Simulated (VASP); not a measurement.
# KAuF3 (Pm-3m) in VASP: further runs

KAuF3 is run at these levels: r2SCAN; tasks: single point.

Everything below comes from runs of VASP 6.6.1. Logs are shortened: lines on timing, memory, paths and dates and some standing lists are left out, and cuts for length are marked.

**1. The cell of the first run**

Symmetry: Pm-3m, No. 221, cubic system. Conventional cell: a = 4.409 Å, b = 4.409 Å, c = 4.409 Å, α = 90.00°, β = 90.00°, γ = 90.00°. Within 4.1 Å of K (site symmetry m-3m) lie 12 F at 3.12 Å and 8 Au at 3.82 Å. Within 2.9 Å of Au (site symmetry m-3m) lie 6 F at 2.20 Å. Within 2.9 Å of F (site symmetry 4/mmm) lie 2 Au at 2.20 Å.

**2. Single point, r2SCAN**

Contents of POSCAR:

```
KAuF3
1.0
    4.4086478337      0.0000000000      0.0000000000
    0.0000000000      4.4086478323      0.0000000000
    0.0000000000      0.0000000000      4.4086478337
K Au F
1 1 3
Direct
    0.5000000000      0.5000000000      0.5000000000
    0.0000000000      0.0000000000      0.0000000000
    0.5000000000      0.0000000000      0.0000000000
    0.0000000000      0.0000000000      0.5000000000
    0.0000000000      0.5000000000      0.0000000000
```

Contents of INCAR.step1:

```
ALGO = Normal ; EDIFF = 1E-4
ENCUT = 520 ; GGA = PE
ISMEAR = -1 ; LASPH = T
LCHARG = F ; LREAL = F
LWAVE = T ; NBANDS = 28
NELM = 80 ; PREC = Accurate
SIGMA = 0.1
```

Contents of INCAR.step2:

```
ALGO = Normal ; EDIFF = 1E-6
ENCUT = 520 ; ISIF = 2
ISMEAR = -1 ; ISTART = 1
LASPH = T ; LCHARG = T
LELF = T ; LMIXTAU = T
LREAL = F ; LVHAR = T
LWAVE = F ; METAGGA = R2SCAN
NBANDS = 28 ; NELM = 80
PREC = Accurate ; SIGMA = 0.1
```

Contents of KPOINTS:

```
k-points
0
Gamma
  5 5 5
```

Potentials or basis: VASP PAW PBE potentials, release 64 (K_sv, Au, F).

Run with:

```
cat potpaw_PBE.64/K_sv/POTCAR potpaw_PBE.64/Au/POTCAR potpaw_PBE.64/F/POTCAR > POTCAR
cp INCAR.step1 INCAR
mpirun -np 1 vasp_std > vasp.out
cp INCAR.step2 INCAR
mpirun -np 1 vasp_std > vasp.out
```

OUTCAR:

```text
EDIFF = 1E-6
   ENCUT = 520
   ISIF = 2
   ISMEAR = -1
   ISTART = 1
   LASPH = T
   LREAL = F
   METAGGA = R2SCAN
   NELM = 80
   PREC = Accurate

 ion  position               nearest neighbor table
   1  0.500  0.500  0.500-
   2  0.000  0.000  0.000-   5 2.20   5 2.20   3 2.20   4 2.20   4 2.20   3 2.20
   3  0.500  0.000  0.000-   2 2.20   2 2.20
   4  0.000  0.000  0.500-   2 2.20   2 2.20
   5  0.000  0.500  0.000-   2 2.20   2 2.20

  LATTYP: Found a simple cubic cell.
 ALAT       =     4.4086478337

  Lattice vectors:

 A1 = (   4.4086478337,   0.0000000000,   0.0000000000)
 A2 = (   0.0000000000,   4.4086478323,   0.0000000000)
 A3 = (   0.0000000000,   0.0000000000,   4.4086478337)

Analysis of symmetry for initial positions (statically):
=====================================================================
 Subroutine PRICEL returns:
 Original cell was already a primitive cell.

 Routine SETGRP: Setting up the symmetry group for a
 simple cubic supercell.

 Subroutine GETGRP returns: Found 48 space group operations
 (whereof 48 operations were pure point group operations)
 out of a pool of 48 trial point group operations.

The static configuration has the point symmetry O_h .

Analysis of symmetry for dynamics (positions and initial velocities):
=====================================================================
 Subroutine PRICEL returns:
 Original cell was already a primitive cell.

 Routine SETGRP: Setting up the symmetry group for a
 simple cubic supercell.

 Subroutine GETGRP returns: Found 48 space group operations
 (whereof 48 operations were pure point group operations)
 out of a pool of 48 trial point group operations.

The dynamic configuration has the point symmetry O_h .

 Subroutine INISYM returns: Found 48 space group operations
 (whereof 48 operations are pure point group operations),
 and found     1 'primitive' translations

----------------------------------------------------------------------------------------

                                     Primitive cell

  volume of cell :      85.6873

  direct lattice vectors                    reciprocal lattice vectors
     4.408647834  0.000000000  0.000000000     0.226826918  0.000000000  0.000000000
     0.000000000  4.408647832  0.000000000     0.000000000  0.226826918  0.000000000
     0.000000000  0.000000000  4.408647834     0.000000000  0.000000000  0.226826918

  length of vectors
     4.408647834  4.408647832  4.408647834     0.226826918  0.226826918  0.226826918

  position of ions in fractional coordinates (direct lattice)
     0.500000000  0.500000000  0.500000000
     0.000000000  0.000000000  0.000000000
     0.500000000  0.000000000  0.000000000
     0.000000000  0.000000000  0.500000000
     0.000000000  0.500000000  0.000000000

  ion indices of the primitive-cell ions
   primitive index   ion index
                 1           1
                 2           2
                 3           3
                 4           4
                 5           5

----------------------------------------------------------------------------------------

 KPOINTS: k-points

Automatic generation of k-mesh.
 Grid dimensions read from file:
 generate k-points for:    5    5    5

 Generating k-lattice:

  Cartesian coordinates                     Fractional coordinates (reciprocal lattice)
     0.045365384  0.000000000  0.000000000     0.200000000  0.000000000  0.000000000
     0.000000000  0.045365384  0.000000000     0.000000000  0.200000000  0.000000000
     0.000000000  0.000000000  0.045365384     0.000000000  0.000000000  0.200000000

  Length of vectors
     0.045365384  0.045365384  0.045365384

  Shift w.r.t. Gamma in fractional coordinates (k-lattice)
     0.000000000  0.000000000  0.000000000

 Subroutine IBZKPT returns following result:
 ===========================================

 Found     10 irreducible k-points:

 Following reciprocal coordinates:
            Coordinates               Weight
  0.000000  0.000000  0.000000      1.000000
  0.200000  0.000000  0.000000      6.000000
  0.400000  0.000000  0.000000      6.000000
  0.200000  0.200000  0.000000     12.000000
  0.400000  0.200000  0.000000     24.000000
  0.400000  0.400000  0.000000     12.000000
  0.200000  0.200000  0.200000      8.000000
  0.400000  0.200000  0.200000     24.000000
  0.400000  0.400000  0.200000     24.000000
  0.400000  0.400000  0.400000      8.000000
   k-points           NKPTS =     10   k-points in BZ     NKDIM =     10   number of bands    NBANDS=     28
   number of dos      NEDOS =    301   number of ions     NIONS =      5
   total plane-waves  NPLWV =  46656
   dimension x,y,z NGX =    36 NGY =   36 NGZ =   36
   dimension x,y,z NGXF=    72 NGYF=   72 NGZF=   72
   ions per type =               1   1   3
   NGX,Y,Z   is equivalent  to a cutoff of  13.58, 13.58, 13.58 a.u.
   NGXF,Y,Z  is equivalent  to a cutoff of  27.15, 27.15, 27.15 a.u.
 SYSTEM =  unknown system
   PREC   = accura    normal or accurate (medium, high low for compatibility)
   ISTART =      1    job   : 0-new  1-cont  2-samecut
   ICHARG =      0    charge: 1-file 2-atom 10-const
   ISPIN  =      1    spin polarized calculation?
   LNONCOLLINEAR =      F non collinear calculations
   LSORBIT =      F    spin-orbit coupling
   LASPH  =      T    aspherical Exc in radial PAW
   ENCUT  =  520.0 eV  38.22 Ry    6.18 a.u.   8.20  8.20  8.20*2*pi/ulx,y,z
   NELM   =     80;   NELMIN=  2; NELMDL=  0     # of ELM steps
   EDIFF  = 0.1E-05   stopping-criterion for ELM
   LREAL  =      F    real-space projection
   EDIFFG = 0.1E-04   stopping-criterion for IOM
   NSW    =      0    number of steps for IOM
   IBRION =     -1    ionic relax: 0-MD 1-quasi-New 2-CG
   NFREE  =      0    steps in history (QN), initial steepest desc. (CG)
   ISIF   =      2    stress and relaxation
   ISYM   =      2    0-nonsym 1-usesym 2-fastsym
   POTIM  = 0.5000    time-step for ionic-motion
   TEBEG  =    0.0;   TEEND  =   0.0 temperature during run
   PSTRESS=    0.0 pullay stress
   NELECT =      41.0000    total number of electrons
   NUPDOWN=      -1.0000    fix difference up-down
   EMIN   =  10.00;   EMAX   =-10.00  energy-range for DOS
   EFERMI =   0.00;   METHOD = LEGACY
   ISMEAR =    -1;   SIGMA  =   0.10  broadening in eV -4-tet -1-fermi 0-gaus
   EFERMI_NEDOS =   21; number of points for ismear=-14 and -15
   IALGO  =     38    algorithm
   IMIX   =      4    mixing-type and parameters
     AMIX     =   0.40;   BMIX     =  1.00
     AMIX_MAG =   1.60;   BMIX_MAG =  1.00
  volume/ion in A,a.u.               =      17.14       115.65
  Fermi-wavevector in a.u.,A,eV,Ry     =   1.280454  2.419708 22.307608  1.639563
  Thomas-Fermi vector in A             =   2.412881
   LORBIT       =      0    0 simple, 1 ext, 2 COOP (PROOUT), +10 PAW based schemes
   METAGGA = R2SCAN    functional components
   LHFCALC =     F    Hartree Fock is set to
   AEXX    =    0.0000 exact exchange contribution
   IVDW    =     0    specifies the selected vdW correction
   LEPSILON=     F    determine dielectric tensor
   LRPA    =     F    only Hartree local field effects (RPA)
 non-spin polarized calculation
  energy-cutoff  :      520.00
  volume of cell :       85.69
 maximum number of plane-waves:      2325
 NGX is ok and might be reduce to    36
   NGX = 17   NGY = 17   NGZ = 17

 number of electron      40.9999960 magnetization

 Free energy of the ion-electron system (eV)
  ---------------------------------------------------
  ext. energy  EPLUGINS =         0.00000000
  ---------------------------------------------------
  free energy    TOTEN  =       -74.75826728 eV

  energy without entropy =      -74.72173476  energy(sigma->0) =      -74.74000102

 E-fermi :   1.1136     XC(G=0):  -9.5635

 val. band max:        1.0574509549   @ k =   0.4000   0.2000   0.2000
 cond. band min:       1.8327647766   @ k =   0.4000   0.4000   0.4000
 fundamental gap:      0.7753138217
 Fermi energy:         1.1135635486

 k-point     1 :       0.0000    0.0000    0.0000
  band No.  band energies     occupation
      1     -29.6199      2.00000
      2     -23.3301      2.00000
      3     -23.0643      2.00000
      4     -23.0643      2.00000
      5     -12.3102      2.00000
      6     -12.3102      2.00000
[... 20 lines left out ...]
     27      10.4286      0.00000
     28      10.4286      0.00000

 k-point     2 :       0.2000    0.0000    0.0000
  band No.  band energies     occupation
      1     -29.6182      2.00000
      2     -23.3013      2.00000
      3     -23.0632      2.00000
      4     -23.0610      2.00000
      5     -12.3171      2.00000
      6     -12.3060      2.00000
[... 20 lines left out ...]
     27      10.2121      0.00000
     28      10.4228      0.00000

 k-point     3 :       0.4000    0.0000    0.0000
  band No.  band energies     occupation
      1     -29.6154      2.00000
      2     -23.2578      2.00000
      3     -23.0620      2.00000
      4     -23.0525      2.00000
      5     -12.3281      2.00000
      6     -12.2992      2.00000
[... 20 lines left out ...]
     27      10.0533      0.00000
     28      10.4132      0.00000

 k-point     4 :       0.2000    0.2000    0.0000
  band No.  band energies     occupation
      1     -29.6166      2.00000
      2     -23.2708      2.00000
      3     -23.0612      2.00000
      4     -23.0602      2.00000
      5     -12.3230      2.00000
      6     -12.3099      2.00000
[... 20 lines left out ...]
     27      10.1755      0.00000
     28      10.4567      0.00000

 k-point     5 :       0.4000    0.2000    0.0000
  band No.  band energies     occupation
      1     -29.6140      2.00000
      2     -23.2242      2.00000
      3     -23.0594      2.00000
      4     -23.0530      2.00000
      5     -12.3341      2.00000
      6     -12.3146      2.00000
[... 20 lines left out ...]
     27      10.2792      0.00000
     28      10.4480      0.00000

 k-point     6 :       0.4000    0.4000    0.0000
  band No.  band energies     occupation
      1     -29.6118      2.00000
      2     -23.1710      2.00000
      3     -23.0539      2.00000
      4     -23.0538      2.00000
      5     -12.3440      2.00000
      6     -12.3391      2.00000
[... 20 lines left out ...]
     27      10.4925      0.00000
     28      10.4950      0.00000

 k-point     7 :       0.2000    0.2000    0.2000
  band No.  band energies     occupation
      1     -29.6151      2.00000
      2     -23.2390      2.00000
      3     -23.0593      2.00000
      4     -23.0593      2.00000
      5     -12.3231      2.00000
      6     -12.3231      2.00000
[... 20 lines left out ...]
     27      10.0339      0.00000
     28      10.3621      0.00000

 k-point     8 :       0.4000    0.2000    0.2000
  band No.  band energies     occupation
      1     -29.6128      2.00000
      2     -23.1900      2.00000
      3     -23.0572      2.00000
      4     -23.0528      2.00000
      5     -12.3402      2.00000
      6     -12.3233      2.00000
[... 20 lines left out ...]
     27      10.2875      0.00000
     28      10.5443      0.00000

 k-point     9 :       0.4000    0.4000    0.2000
  band No.  band energies     occupation
      1     -29.6107      2.00000
      2     -23.1357      2.00000
      3     -23.0525      2.00000
      4     -23.0524      2.00000
      5     -12.3511      2.00000
      6     -12.3473      2.00000
[... 20 lines left out ...]
     27      10.5008      0.00000
     28      10.5085      0.00000

 k-point    10 :       0.4000    0.4000    0.4000
  band No.  band energies     occupation
      1     -29.6089      2.00000
      2     -23.0780      2.00000
      3     -23.0501      2.00000
      4     -23.0501      2.00000
      5     -12.3627      2.00000
      6     -12.3627      2.00000
[... 20 lines left out ...]
     27      10.5586      0.00000
     28      10.5586      0.00000

------------------------ aborting loop because EDIFF is reached ----------------------------------------

  FORCE on cell =-STRESS in cart. coord.  units (eV):
  Direction    XX          YY          ZZ          XY          YZ          ZX
  --------------------------------------------------------------------------------------
  -------------------------------------------------------------------------------------
  Total       -0.0111508     -0.0111508     -0.0111508      0.0000000      0.0000000      0.0000000
  in kB       -0.2084977     -0.2084977     -0.2084977      0.0000000      0.0000000      0.0000000
  external PRESSURE =      -0.2084977 kB  Pullay stress =       0.0000000 kB

 VOLUME and BASIS-vectors are now :
 -----------------------------------------------------------------------------
  energy-cutoff  :      520.00
  volume of cell :       85.69
      direct lattice vectors                 reciprocal lattice vectors
     4.408647834  0.000000000  0.000000000     0.226826918  0.000000000  0.000000000
     0.000000000  4.408647832  0.000000000     0.000000000  0.226826918  0.000000000
     0.000000000  0.000000000  4.408647834     0.000000000  0.000000000  0.226826918

 POSITION                                       TOTAL-FORCE (eV/Angst)
 -----------------------------------------------------------------------------------
      2.20432      2.20432      2.20432         0.000000      0.000000      0.000000
      0.00000      0.00000      0.00000         0.000000      0.000000      0.000000
      2.20432      0.00000      0.00000         0.000000      0.000000      0.000000
      0.00000      0.00000      2.20432         0.000000      0.000000      0.000000
      0.00000      2.20432      0.00000         0.000000      0.000000      0.000000
 -----------------------------------------------------------------------------------
    total drift:                                0.000000      0.000000     -0.000000

  FREE ENERGIE OF THE ION-ELECTRON SYSTEM (eV)
  ---------------------------------------------------
  free  energy   TOTEN  =       -74.7582672826 eV

  energy  without entropy=      -74.7217347583  energy(sigma->0) =      -74.74000102
```

It took 1.9 min on 1 thread of AMD EPYC 7R13 (Zen 3), shared host; peak memory 0.19 GiB.

Results:

| Quantity | Value |
| --- | --- |
| Free energy | -74.7583 eV |
| Pressure | 0.0 GPa |
| Band gap on the k mesh | zero (an odd number of electrons rules out a gap without spin polarisation) |

Levels at points of the mesh, in eV from the Fermi level:
| k point | band 17 | band 18 | band 19 | band 20 | band 21 | band 22 | band 23 | band 24 | band 25 | band 26 |
| --- | --- | --- | --- | --- | --- | --- | --- | --- | --- | --- |
| (0.00, 0.00, 0.00) | -3.10 | -3.10 | -3.10 | -2.27 | -2.27 | 1.22 | 6.95 | 6.95 | 7.13 | 9.32 |

Caveat: the PAW data sets were made with another functional, which shifts forces and pressure a little; spin-orbit coupling is left out, which moves the levels of the heavy elements; an odd number of electrons without spin polarisation forces a metal; a magnetic or distorted state may lie lower.

**3. Single point, r2SCAN**

This run uses another cell than the first one, of 18.04 Å³/atom.

POSCAR, as its differences from that of step 2:

```diff
@@ -2,5 +2,5 @@
 1.0
-    4.4086478337      0.0000000000      0.0000000000
-    0.0000000000      4.4086478323      0.0000000000
-    0.0000000000      0.0000000000      4.4086478337
+    4.4844000000      0.0000000000      0.0000000000
+    0.0000000000      4.4844000000      0.0000000000
+    0.0000000000      0.0000000000      4.4844000000
 K Au F
```

Contents of INCAR.step1:

```
SYSTEM = KAuF3
PREC     = Accurate       ! precision mode
ENCUT    = 520            ! plane-wave cutoff, eV
ISMEAR   = -1             ! smearing method
SIGMA    = 0.1            ! smearing width, eV
LREAL    = .FALSE.        ! projectors in reciprocal space
LASPH    = .TRUE.         ! aspherical terms in the spheres
NELM     = 100            ! most SCF steps
NBANDS   = 28             ! bands
GGA      = PE             ! functional
ALGO     = Normal         ! electronic algorithm
EDIFF    = 1E-4           ! SCF threshold, eV
LWAVE    = .TRUE.         ! write WAVECAR
LCHARG   = .FALSE.        ! write CHGCAR
```

Contents of INCAR.step2:

```
SYSTEM = KAuF3
PREC     = Accurate       ! precision mode
ENCUT    = 520            ! plane-wave cutoff, eV
EDIFF    = 1E-7           ! SCF threshold, eV
ISMEAR   = -1             ! smearing method
SIGMA    = 0.1            ! smearing width, eV
LREAL    = .FALSE.        ! projectors in reciprocal space
LASPH    = .TRUE.         ! aspherical terms in the spheres
NELM     = 100            ! most SCF steps
ALGO     = Normal         ! electronic algorithm
ISIF     = 2              ! what is computed and relaxed
LWAVE    = .FALSE.        ! write WAVECAR
LCHARG   = .FALSE.        ! write CHGCAR
METAGGA  = R2SCAN         ! meta-GGA
LMIXTAU  = .TRUE.       
NBANDS   = 28             ! bands
ISTART   = 1
```

Contents of KPOINTS:

```
Automatic mesh
0
G
  5 5 5
  0 0 0
```

Potentials or basis: VASP PAW PBE potentials, release 64 (K_sv, Au, F).

Run with:

```
cat potpaw_PBE.64/K_sv/POTCAR potpaw_PBE.64/Au/POTCAR potpaw_PBE.64/F/POTCAR > POTCAR
cp INCAR.step1 INCAR
mpirun -np 1 vasp_std > vasp.out
cp INCAR.step2 INCAR
mpirun -np 1 vasp_std > vasp.out
```

Run time: 2.7 min. Hardware: 1 thread of AMD EPYC 7R13 (Zen 3), shared host; peak memory 0.19 GiB.

It converged, with:

| Quantity | Value |
| --- | --- |
| Free energy | -74.7182 eV |
| Pressure | -3.2 GPa |
| Band gap on the k mesh | zero (an odd number of electrons rules out a gap without spin polarisation) |

Levels at points of the mesh, in eV from the Fermi level:
```
           k point  band 18  band 19  band 20  band 21  band 22  band 23  band 24  band 25
(0.00, 0.00, 0.00)    -2.88    -2.88    -2.15    -2.15     1.28     7.11     7.23     7.23
```

Caveat: the cell stands under tension; the PAW data sets were made with another functional, which shifts forces and pressure a little; spin-orbit coupling is left out, which moves the levels of the heavy elements; an odd number of electrons without spin polarisation forces a metal; a magnetic or distorted state may lie lower.

The gap in the log of VASP goes by the Fermi energy; the results here count the filled bands.